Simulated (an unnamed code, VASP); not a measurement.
# Li2O in two plane-wave programs, part 2 of 2

Aim: how closely do two programs agree when they are given the same cell, functional and k mesh?  The cell comes out of the VASP series on this material, whose earlier steps may have relaxed, scaled or displaced it; both programs get it as it stands.

VASP 6.6.1 and the unnamed code.

So far. Step 4 (Side by side): The walks stopped with 0.03 GPa left in the unnamed code and 0.02 GPa in VASP; each walk ends within a tolerance, so the volume difference is uncertain by about these residues over the bulk modulus, most in soft cells.

## 5. VASP: relaxation of cell and atoms, r2SCAN with rVV10

Level of this step: r2SCAN with rVV10; plane waves and PAW (O, Li_sv) (VASP).

The relaxed volume is the usual yardstick between codes: its relative difference is about their pressure difference at one cell divided by the bulk modulus. The cell compared in this pair holds 23.68 Å³, against 24.59 Å³ for the pair before.

INCAR reads:

```
SYSTEM = Li2O
PREC = Accurate
ENCUT = 650
EDIFF = 1E-06
NELM = 100
ISMEAR = 0
SIGMA = 0.03
LREAL = .FALSE.
ALGO = Normal
METAGGA = R2SCAN
LUSE_VDW = .TRUE.
IVDW_NL = 2
BPARAM = 11.95
CPARAM = 0.0093
LASPH = .TRUE.
NBANDS = 12
LORBIT = 11
LWAVE = .FALSE.
LCHARG = .FALSE.
KPAR = 4
IBRION = 2
NSW = 50
ISIF = 3
EDIFFG = -0.006
```

POSCAR reads:

```
Li2O
1.0
    0.0000000000      2.2792855100      2.2792855100
    2.2792855100      0.0000000000      2.2792855100
    2.2792855100      2.2792855100      0.0000000000
O Li
1 2
Direct
    0.0000000000      0.0000000000      0.0000000000
    0.7500000000      0.7500000000      0.7500000000
    0.2500000000      0.2500000000      0.2500000000
```

KPOINTS reads:

```
Automatic mesh
0
Gamma
8 8 8
0 0 0
```

Potentials, in the order of the species: O and Li_sv (PBE family, release 64).

Started as:

```console
mpirun -np 4 vasp_std
```

Numbers of over 12 decimals in the logs are rounded to 6 here.

What it wrote:

```text
[banner, memory and clock lines left out]
running    4 mpi-ranks, on    1 nodes
[...]
|                                                                             |
|               ----> ADVICE to this user running VASP <----                  |
|                                                                             |
|     You have switched on vdW-DFT.                                           |
|     This routine was written and supplied by Jiri Klimes. We recommend      |
|     that you carefully read and cite the following publications:            |
|       J. Klimes, D.R. Bowler, A. Michelides                                 |
|          J. Phys.: Cond Matt. 22 022201 (2010)                              |
|       J. Klimes, D.R. Bowler, A. Michelides                                 |
|          Phys. Rev. B. 83, 195131 (2011)                                    |
|     and references therein.                                                 |
|                                                                             |

[...]
DAV:  15    -0.164832698030E+02    0.32393E-05   -0.10693E-07   396   0.323E-03    0.375E-04
Total rVV10 correction in eV:      0.3534642    12.0026962
Total rVV10 correction in eV:      0.3534642    12.0026962
Total rVV10 correction in eV:      0.3534642    12.0026962
Total rVV10 correction in eV:      0.3534642    12.0026962
DAV:  16    -0.164832663418E+02    0.34612E-05   -0.86884E-09   384   0.830E-04    0.118E-04
Total rVV10 correction in eV:      0.3534639    12.0026962
Total rVV10 correction in eV:      0.3534639    12.0026962
Total rVV10 correction in eV:      0.3534639    12.0026962
Total rVV10 correction in eV:      0.3534639    12.0026962
DAV:  17    -0.164832658441E+02    0.49773E-06   -0.44527E-09   384   0.472E-04
Total rVV10 correction in eV:      0.3534639    12.0026962
Total rVV10 correction in eV:      0.3534639    12.0026962
Total rVV10 correction in eV:      0.3534639    12.0026962
Total rVV10 correction in eV:      0.3534639    12.0026962
Total rVV10 correction in eV:      0.3534637    12.0026962
Total rVV10 correction in eV:      0.3534637    12.0026962
Total rVV10 correction in eV:      0.3534637    12.0026962
Total rVV10 correction in eV:      0.3534637    12.0026962
   1 F= -.16483266E+02 E0= -.16483266E+02  d E =-.164833E+02
[...]
reached required accuracy - stopping structural energy minimisation
```

Parts of OUTCAR (step 5):

```text
  Total       -0.0022476     -0.0022476     -0.0022476      0.0000000      0.0000000     -0.0000000
  in kB       -0.1520590     -0.1520590     -0.1520590      0.0000000      0.0000000     -0.0000000
  external PRESSURE =      -0.1520590 kB  Pullay stress =       0.0000000 kB

 POSITION                                       TOTAL-FORCE (eV/Angst)
 -----------------------------------------------------------------------------------
      0.00000      0.00000      0.00000         0.000000     -0.000000     -0.000000
      3.41893      3.41893      3.41893         0.000000     -0.000000     -0.000000
      1.13964      1.13964      1.13964        -0.000000      0.000000      0.000000
 -----------------------------------------------------------------------------------
    total drift:                                0.000000      0.000000      0.000000

  FREE ENERGIE OF THE ION-ELECTRON SYSTEM (eV)
  ---------------------------------------------------
  free  energy   TOTEN  =       -16.4832658441 eV

  energy  without entropy=      -16.4832658441  energy(sigma->0) =      -16.48326584

[... 2 parts as in an earlier step ...]

[... 2 further parts left out ...]
[key lines of the parts left out:]
E-fermi :   1.4125
```

## 6. The unnamed code: relaxation of cell and atoms, r2SCAN with rVV10

The same cell, functional, mesh and smearing now go to the unnamed code, which takes its cutoff from its data sets.

The cell comes out of the VASP series on this material, whose earlier steps may have relaxed, scaled or displaced it; both programs get it as it stands.

input.yaml reads:

```yaml
crystal:
  lattice:
    - [0.0, 2.27928551, 2.27928551]
    - [2.27928551, 0.0, 2.27928551]
    - [2.27928551, 2.27928551, 0.0]
  atoms:
    - { symbol: O, position: [0.0, 0.0, 0.0] }
    - { symbol: Li, position: [0.75, 0.75, 0.75] }
    - { symbol: Li, position: [0.25, 0.25, 0.25] }
hamiltonian:
  xc: r2scan
  pseudopotentials: { kind: paw }
  dispersion: rvv10
kpoints:
  mp_grid: { grid: [8, 8, 8] }
scf:
  occupations: { method: gaussian, width: 0.03 }
relax:
  f_tol: 0.01
  max_steps: 60
  cell: { stress_tol: 0.05 }
output:
  forces: true
  stress: true
```

Started as:

```console
dft run input.yaml --threads 4 --pin off --max-ram 9216MiB --backend cpu --events-out ev --progress --plain --runs-dir out
```

What it wrote:

```text
[...]
Crystal: 3 atoms, lattice volume = 23.682 Å³
Basis set: ecut = 500 eV, 609 PW (Γ), exchange–correlation on 108×108×108 points (64 copies of the dense FFT grid, shifted against one another)
Bands: 10, of which v1, the nominal top of the filled ones, is band 6 counted from 1 (5 counted from 0)
Symmetry: 48 space group operations
[...]
k-points: 29 of 512
[...]
-0.000000       0.000000       0.004147
  P = ⅓ Tr σ = 0.0041 GPa (0.041 kbar)
--- Relaxed structure (3 steps of the walk, 3 accepted, 1 SCFs on fresh bases) ---
[...]
cell:  # Å, volume = 23.7360 Å³
    - [0, 2.281005, 2.281005]
    - [2.281005, 0, 2.281005]
    - [2.281005, 2.281005, 0]
  atoms:
    - { symbol: O, position: [0, 0, 0] }
    - { symbol: Li, position: [0.75, 0.75, 0.75] }
    - { symbol: Li, position: [0.25, 0.25, 0.25] }
[key lines of the parts left out:]
SCF converged after 4 iterations
Free energy (F): -981.737401 eV
Fermi energy:    5.634134 eV
```

Elapsed: 2.6 s, on 4 threads of Arm Neoverse V1, shared host; peak memory 0.38 GiB; 8.6 s of CPU time.

## 7. Differences

What differs besides the data sets and the points named for the pairs above, as far as they apply: VASP keeps PBE cores, the unnamed code makes them for the functional; the cutoff is 500 eV in the unnamed code and 650 eV in VASP. Total energies have different zeros and are not compared.

Compared:

```csv
quantity,unnamed code,VASP,difference
volume (Å³),23.74,23.68,+0.23 %
"edge a after relaxation, in the typed setting (Å)",3.226,3.223,+0.07 %
```

The walks stopped with 0.00 GPa left in the unnamed code and -0.02 GPa in VASP; each walk ends within a tolerance, so the volume difference is uncertain by about these residues over the bulk modulus, most in soft cells.

## 8. Summary of results

```yaml
difference_in_volume_relaxation_of_cell_and_atoms_pbe: 0.62 %
difference_in_volume_relaxation_of_cell_and_atoms_r2scan_with_rvv10: 0.23 %
```

In words: The difference in volume is 0.62 % (relaxation of cell and atoms, PBE), within the 1.2 % picked in this series as the mark of a large difference, as far as the stopping tolerances let one tell. How closely two codes agree says nothing of how well the functional describes the real material.

[Lines on the potential files, build, host, timing and source positions are cut from VASP's logs without a mark.]

[Logs are printed without paths, hosts, clocks, repeated set-up lines and the standing remarks that a program may print on its own settings, such as how far it seeks lower states.]

[Hosts, paths, dates, database ids (printed as entryN), source tags and the programs' standing remarks are cut or masked in the printed files.]
